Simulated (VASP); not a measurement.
# Sb2Au (Pa-3) in VASP: relaxation of the atoms with r2SCAN

Aim: the relaxation of the atoms of Sb2Au with r2SCAN.

Program: VASP 6.6.1. These are calculated values, not measurements. Logs are shortened: lines on timing, memory, paths and dates and some standing lists are left out, and cuts for length are marked.

## (1) The cell of the first run

Symmetry: Pa-3, No. 205, cubic system. Conventional cell: a = 6.693 Å, b = 6.693 Å, c = 6.693 Å, α = 90.00°, β = 90.00°, γ = 90.00°. Within 3.8 Å of Sb (site symmetry 3) lie 3 Au at 2.78 Å and 7 Sb at 2.86 to 3.75 Å. Within 3.7 Å of Au (site symmetry -3) lie 6 Sb at 2.78 Å.

## (2) Relaxation of the atoms, r2SCAN

File POSCAR:

```
Sb2Au
1.0
    6.6926006800      0.0000000000      0.0000000000
    0.0000000000      6.6926006800      0.0000000000
    0.0000000000      0.0000000000      6.6926006800
Sb Au
8 4
Direct
    0.3766951400      0.3766951400      0.3766951400
    0.1233048600      0.6233048600      0.8766951400
    0.8766951400      0.1233048600      0.6233048600
    0.6233048600      0.8766951400      0.1233048600
    0.6233048600      0.6233048600      0.6233048600
    0.8766951400      0.3766951400      0.1233048600
    0.1233048600      0.8766951400      0.3766951400
    0.3766951400      0.1233048600      0.8766951400
    0.0000000000      0.0000000000      0.0000000000
    0.5000000000      0.0000000000      0.5000000000
    0.5000000000      0.5000000000      0.0000000000
    0.0000000000      0.5000000000      0.5000000000
```

File INCAR.step1:

```
SYSTEM = Sb2Au
  ALGO = Normal
  EDIFF = 1E-5
  EDIFFG = -0.01
  ENCUT = 500
  GGA = PE
  GGA_COMPAT = .False.
  IBRION = 2
  ISMEAR = -1
  KPAR = 4
  LASPH = .True.
  LCHARG = .False.
  LREAL = .False.
  LWAVE = .True.
  NELM = 120
  NELMIN = 4
  NSW = 100
  PREC = Accurate
  SIGMA = 0.1
```

File INCAR.step2:

```
SYSTEM = Sb2Au
  ALGO = Normal
  EDIFF = 1E-7
  EDIFFG = -0.01
  ENCUT = 500
  GGA_COMPAT = .False.
  IBRION = 2
  ISIF = 2
  ISMEAR = -1
  ISTART = 1
  KPAR = 4
  LASPH = .True.
  LCHARG = .False.
  LMIXTAU = .True.
  LREAL = .False.
  LWAVE = .False.
  METAGGA = R2SCAN
  NELM = 120
  NELMIN = 4
  NSW = 50
  PREC = Accurate
  SIGMA = 0.1
```

File KPOINTS:

```
k-points
0
Gamma
  5 5 5
  0 0 0
```

Potentials or basis: VASP PAW PBE potentials, release 64 (Sb, Au).

Run with:

```console
$ cat potpaw_PBE.64/Sb/POTCAR potpaw_PBE.64/Au/POTCAR > POTCAR
$ cp INCAR.step1 INCAR
$ mpirun -np 4 vasp_std > vasp.out
$ cp INCAR.step2 INCAR
$ mpirun -np 4 vasp_std > vasp.out
```

OUTCAR:

```text
SYSTEM = Sb2Au
   EDIFF = 1E-7
   EDIFFG = -0.01
   ENCUT = 500
   IBRION = 2
   ISIF = 2
   ISMEAR = -1
   ISTART = 1
   LASPH = .True.
   LREAL = .False.
   METAGGA = R2SCAN
   NELM = 120
   NELMIN = 4
   NSW = 50
   PREC = Accurate

 ion  position               nearest neighbor table
   1  0.377  0.377  0.377-  10 2.78  11 2.78  12 2.78   5 2.86   6 3.75   7 3.75   8 3.75   8 3.75
                             7 3.75   6 3.75
   2  0.123  0.623  0.877-   9 2.78  11 2.78  12 2.78   6 2.86   5 3.75   7 3.75   8 3.75   7 3.75
                             8 3.75   5 3.75
   3  0.877  0.123  0.623-   9 2.78  10 2.78  12 2.78   7 2.86   6 3.75   5 3.75   8 3.75   6 3.75
                             5 3.75   8 3.75
   4  0.623  0.877  0.123-   9 2.78  10 2.78  11 2.78   8 2.86   6 3.75   7 3.75   5 3.75   5 3.75
                             6 3.75   7 3.75
   5  0.623  0.623  0.623-  10 2.78  11 2.78  12 2.78   1 2.86   2 3.75   3 3.75   4 3.75   4 3.75
                             3 3.75   2 3.75
   6  0.877  0.377  0.123-   9 2.78  11 2.78  12 2.78   2 2.86   1 3.75   3 3.75   4 3.75   3 3.75
                             4 3.75   1 3.75
   7  0.123  0.877  0.377-   9 2.78  10 2.78  12 2.78   3 2.86   2 3.75   1 3.75   4 3.75   2 3.75
                             1 3.75   4 3.75
   8  0.377  0.123  0.877-   9 2.78  10 2.78  11 2.78   4 2.86   2 3.75   3 3.75   1 3.75   1 3.75
                             2 3.75   3 3.75
   9  0.000  0.000  0.000-   2 2.78   3 2.78   4 2.78   6 2.78   7 2.78   8 2.78
  10  0.500  0.000  0.500-   1 2.78   3 2.78   4 2.78   5 2.78   7 2.78   8 2.78
  11  0.500  0.500  0.000-   1 2.78   2 2.78   4 2.78   5 2.78   6 2.78   8 2.78
  12  0.000  0.500  0.500-   1 2.78   2 2.78   3 2.78   5 2.78   6 2.78   7 2.78

  LATTYP: Found a simple cubic cell.
 ALAT       =     6.6926006800

  Lattice vectors:

 A1 = (   6.6926006800,   0.0000000000,   0.0000000000)
 A2 = (   0.0000000000,   6.6926006800,   0.0000000000)
 A3 = (   0.0000000000,   0.0000000000,   6.6926006800)

Analysis of symmetry for initial positions (statically):
=====================================================================
 Subroutine PRICEL returns:
 Original cell was already a primitive cell.

 Routine SETGRP: Setting up the symmetry group for a
 simple cubic supercell.

 Subroutine GETGRP returns: Found 24 space group operations
 (whereof  6 operations were pure point group operations)
 out of a pool of 48 trial point group operations.

The static configuration has the point symmetry S_6 .
 The point group associated with its full space group is T_h .

Analysis of symmetry for dynamics (positions and initial velocities):
=====================================================================
 Subroutine PRICEL returns:
 Original cell was already a primitive cell.

 Routine SETGRP: Setting up the symmetry group for a
 simple cubic supercell.

 Subroutine GETGRP returns: Found 24 space group operations
 (whereof  6 operations were pure point group operations)
 out of a pool of 48 trial point group operations.

The dynamic configuration has the point symmetry S_6 .
 The point group associated with its full space group is T_h .

 Subroutine INISYM returns: Found 24 space group operations
 (whereof  6 operations are pure point group operations),
 and found     1 'primitive' translations

----------------------------------------------------------------------------------------

                                     Primitive cell

  volume of cell :     299.7676

  direct lattice vectors                    reciprocal lattice vectors
     6.692600680  0.000000000  0.000000000     0.149418746  0.000000000  0.000000000
     0.000000000  6.692600680  0.000000000     0.000000000  0.149418746  0.000000000
     0.000000000  0.000000000  6.692600680     0.000000000  0.000000000  0.149418746

  length of vectors
     6.692600680  6.692600680  6.692600680     0.149418746  0.149418746  0.149418746

  position of ions in fractional coordinates (direct lattice)
     0.376695140  0.376695140  0.376695140
     0.123304860  0.623304860  0.876695140
     0.876695140  0.123304860  0.623304860
     0.623304860  0.876695140  0.123304860
     0.623304860  0.623304860  0.623304860
     0.876695140  0.376695140  0.123304860
     0.123304860  0.876695140  0.376695140
     0.376695140  0.123304860  0.876695140
     0.000000000  0.000000000  0.000000000
     0.500000000  0.000000000  0.500000000
     0.500000000  0.500000000  0.000000000
     0.000000000  0.500000000  0.500000000

  ion indices of the primitive-cell ions
   primitive index   ion index
                 1           1
                 2           2
                 3           3
                 4           4
                 5           5
                 6           6
                 7           7
                 8           8
                 9           9
                10          10
                11          11
                12          12

----------------------------------------------------------------------------------------

 KPOINTS: k-points

Automatic generation of k-mesh.
 Grid dimensions read from file:
 generate k-points for:    5    5    5

 Generating k-lattice:

  Cartesian coordinates                     Fractional coordinates (reciprocal lattice)
     0.029883749  0.000000000  0.000000000     0.200000000  0.000000000  0.000000000
     0.000000000  0.029883749  0.000000000     0.000000000  0.200000000  0.000000000
     0.000000000  0.000000000  0.029883749     0.000000000  0.000000000  0.200000000

  Length of vectors
     0.029883749  0.029883749  0.029883749

  Shift w.r.t. Gamma in fractional coordinates (k-lattice)
     0.000000000  0.000000000  0.000000000

 Subroutine IBZKPT returns following result:
 ===========================================

 Found     11 irreducible k-points:

 Following reciprocal coordinates:
            Coordinates               Weight
  0.000000  0.000000  0.000000      1.000000
  0.200000  0.000000  0.000000      6.000000
  0.400000  0.000000  0.000000      6.000000
  0.200000  0.200000  0.000000     12.000000
  0.400000  0.200000  0.000000     12.000000
 -0.200000  0.400000  0.000000     12.000000
  0.400000  0.400000  0.000000     12.000000
  0.200000  0.200000  0.200000      8.000000
  0.400000  0.200000  0.200000     24.000000
  0.400000  0.400000  0.200000     24.000000
  0.400000  0.400000  0.400000      8.000000
   k-points           NKPTS =     11   k-points in BZ     NKDIM =     11   number of bands    NBANDS=     50
   number of dos      NEDOS =    301   number of ions     NIONS =     12
   total plane-waves  NPLWV = 125000
   dimension x,y,z NGX =    50 NGY =   50 NGZ =   50
   dimension x,y,z NGXF=   100 NGYF=  100 NGZF=  100
   ions per type =               8   4
   NGX,Y,Z   is equivalent  to a cutoff of  12.42, 12.42, 12.42 a.u.
   NGXF,Y,Z  is equivalent  to a cutoff of  24.84, 24.84, 24.84 a.u.
 SYSTEM =  Sb2Au
   PREC   = accura    normal or accurate (medium, high low for compatibility)
   ISTART =      1    job   : 0-new  1-cont  2-samecut
   ICHARG =      0    charge: 1-file 2-atom 10-const
   ISPIN  =      1    spin polarized calculation?
   LNONCOLLINEAR =      F non collinear calculations
   LSORBIT =      F    spin-orbit coupling
   LASPH  =      T    aspherical Exc in radial PAW
   ENCUT  =  500.0 eV  36.75 Ry    6.06 a.u.  12.20 12.20 12.20*2*pi/ulx,y,z
   NELM   =    120;   NELMIN=  4; NELMDL=  0     # of ELM steps
   EDIFF  = 0.1E-06   stopping-criterion for ELM
   LREAL  =      F    real-space projection
   EDIFFG = -.1E-01   stopping-criterion for IOM
   NSW    =     50    number of steps for IOM
   IBRION =      2    ionic relax: 0-MD 1-quasi-New 2-CG
   NFREE  =      1    steps in history (QN), initial steepest desc. (CG)
   ISIF   =      2    stress and relaxation
   ISYM   =      2    0-nonsym 1-usesym 2-fastsym
   POTIM  = 0.5000    time-step for ionic-motion
   TEBEG  =    0.0;   TEEND  =   0.0 temperature during run
   PSTRESS=    0.0 pullay stress
   NELECT =      84.0000    total number of electrons
   NUPDOWN=      -1.0000    fix difference up-down
   EMIN   =  10.00;   EMAX   =-10.00  energy-range for DOS
   EFERMI =   0.00;   METHOD = LEGACY
   ISMEAR =    -1;   SIGMA  =   0.10  broadening in eV -4-tet -1-fermi 0-gaus
   EFERMI_NEDOS =   21; number of points for ismear=-14 and -15
   IALGO  =     38    algorithm
   IMIX   =      4    mixing-type and parameters
     AMIX     =   0.40;   BMIX     =  1.00
     AMIX_MAG =   1.60;   BMIX_MAG =  1.00
  volume/ion in A,a.u.               =      24.98       168.58
  Fermi-wavevector in a.u.,A,eV,Ry     =   1.071288  2.024441 15.614842  1.147659
  Thomas-Fermi vector in A             =   2.207024
   LORBIT       =      0    0 simple, 1 ext, 2 COOP (PROOUT), +10 PAW based schemes
   METAGGA = R2SCAN    functional components
   LHFCALC =     F    Hartree Fock is set to
   AEXX    =    0.0000 exact exchange contribution
   IVDW    =     0    specifies the selected vdW correction
   LEPSILON=     F    determine dielectric tensor
   LRPA    =     F    only Hartree local field effects (RPA)
 conjugate gradient relaxation of ions
 non-spin polarized calculation
  energy-cutoff  :      500.00
  volume of cell :      299.77
 maximum number of plane-waves:      7640
 NGX is ok and might be reduce to    50
   NGX = 25   NGY = 25   NGZ = 25

--------------------------------------- Ionic step        1  -------------------------------------------

 number of electron      84.0000012 magnetization

 Free energy of the ion-electron system (eV)
  ---------------------------------------------------
  ext. energy  EPLUGINS =         0.00000000
  ---------------------------------------------------
  free energy    TOTEN  =      -408.87733806 eV

  energy without entropy =     -408.73835570  energy(sigma->0) =     -408.80784688

------------------------ aborting loop because EDIFF is reached ----------------------------------------

  FORCE on cell =-STRESS in cart. coord.  units (eV):
  Direction    XX          YY          ZZ          XY          YZ          ZX
  --------------------------------------------------------------------------------------
  -------------------------------------------------------------------------------------
  Total        2.9880010      2.9880010      2.9880010     -0.0000000      0.0000000     -0.0000000
  in kB       15.9700613     15.9700613     15.9700613     -0.0000000      0.0000000     -0.0000000
  external PRESSURE =      15.9700613 kB  Pullay stress =       0.0000000 kB
[... 123 lines left out ...]
  energy  without entropy=     -408.7408558342  energy(sigma->0) =     -408.81008275

--------------------------------------- Ionic step        4  -------------------------------------------

 number of electron      84.0000013 magnetization

 Free energy of the ion-electron system (eV)
  ---------------------------------------------------
  ext. energy  EPLUGINS =         0.00000000
  ---------------------------------------------------
  free energy    TOTEN  =      -408.87940868 eV

  energy without entropy =     -408.74086839  energy(sigma->0) =     -408.81013853

 E-fermi :   8.0440     XC(G=0): -11.0185

 val. band max:        7.9859320895   @ k =   0.4000   0.2000   0.0000
 cond. band min:       8.2724190338   @ k =   0.4000   0.4000   0.2000
 fundamental gap:      0.2864869443
 Fermi energy:         8.0439874925

 k-point     1 :       0.0000    0.0000    0.0000
  band No.  band energies     occupation
      1      -4.8301      2.00000
      2      -2.8435      2.00000
      3      -2.8435      2.00000
      4      -2.8435      2.00000
      5      -1.2763      2.00000
      6      -1.2763      2.00000
[... 611 lines left out ...]
  FREE ENERGIE OF THE ION-ELECTRON SYSTEM (eV)
  ---------------------------------------------------
  free  energy   TOTEN  =      -408.8794086783 eV

  energy  without entropy=     -408.7408683870  energy(sigma->0) =     -408.81013853

 reached required accuracy - stopping structural energy minimisation
```

Wall time 4.6 min (4 MPI ranks of Intel Xeon 6975P-C (Granite Rapids), shared host); peak memory 0.48 GiB.

What came out:

| Quantity | Value |
| --- | --- |
| Free energy | -408.8794 eV |
| Energy gained by relaxing | 0.2 meV/atom |
| Ionic steps | 4 |
| Pressure after relaxing | 1.5 GPa |
| Band gap on the k mesh | zero (bands 42 and 43 overlap by 1.35 eV) |

Step by step:
| step | energy change (eV) | largest force (eV/Å) | pressure (GPa) |
| --- | --- | --- | --- |
| 1 | 0.0000 | 0.0784 | 1.60 |
| 2 | -0.0017 | 0.0345 | 1.56 |
| 3 | -0.0020 | 0.0157 | 1.52 |
| 4 | -0.0021 | 0.0001 | 1.53 |

Final structure:
```yaml
crystal:
  lattice:
    - [6.69260, 0.00000, 0.00000]
    - [0.00000, 6.69260, 0.00000]
    - [0.00000, 0.00000, 6.69260]
  atoms:
    - { symbol: Sb, position: [0.37610, 0.37610, 0.37610] }
    - { symbol: Sb, position: [0.12390, 0.62390, 0.87610] }
    - { symbol: Sb, position: [0.87610, 0.12390, 0.62390] }
    - { symbol: Sb, position: [0.62390, 0.87610, 0.12390] }
    - { symbol: Sb, position: [0.62390, 0.62390, 0.62390] }
    - { symbol: Sb, position: [0.87610, 0.37610, 0.12390] }
    - { symbol: Sb, position: [0.12390, 0.87610, 0.37610] }
    - { symbol: Sb, position: [0.37610, 0.12390, 0.87610] }
    - { symbol: Au, position: [0.00000, 0.00000, 0.00000] }
    - { symbol: Au, position: [0.50000, 0.00000, 0.50000] }
    - { symbol: Au, position: [0.50000, 0.50000, 0.00000] }
    - { symbol: Au, position: [0.00000, 0.50000, 0.50000] }
```

Levels at points of the mesh, in eV from the Fermi level:
```csv
k point,band 41,band 42,band 43,band 44,band 45,band 46
"(0.00, 0.00, 0.00)",-1.03,-1.03,-1.03,0.93,2.03,2.03
```

Caveat: the PAW data sets were made with another functional, which shifts forces and pressure a little; spin-orbit coupling is left out, which moves the levels of the heavy elements.

The gap in the log of VASP goes by the Fermi energy; the results here count the filled bands.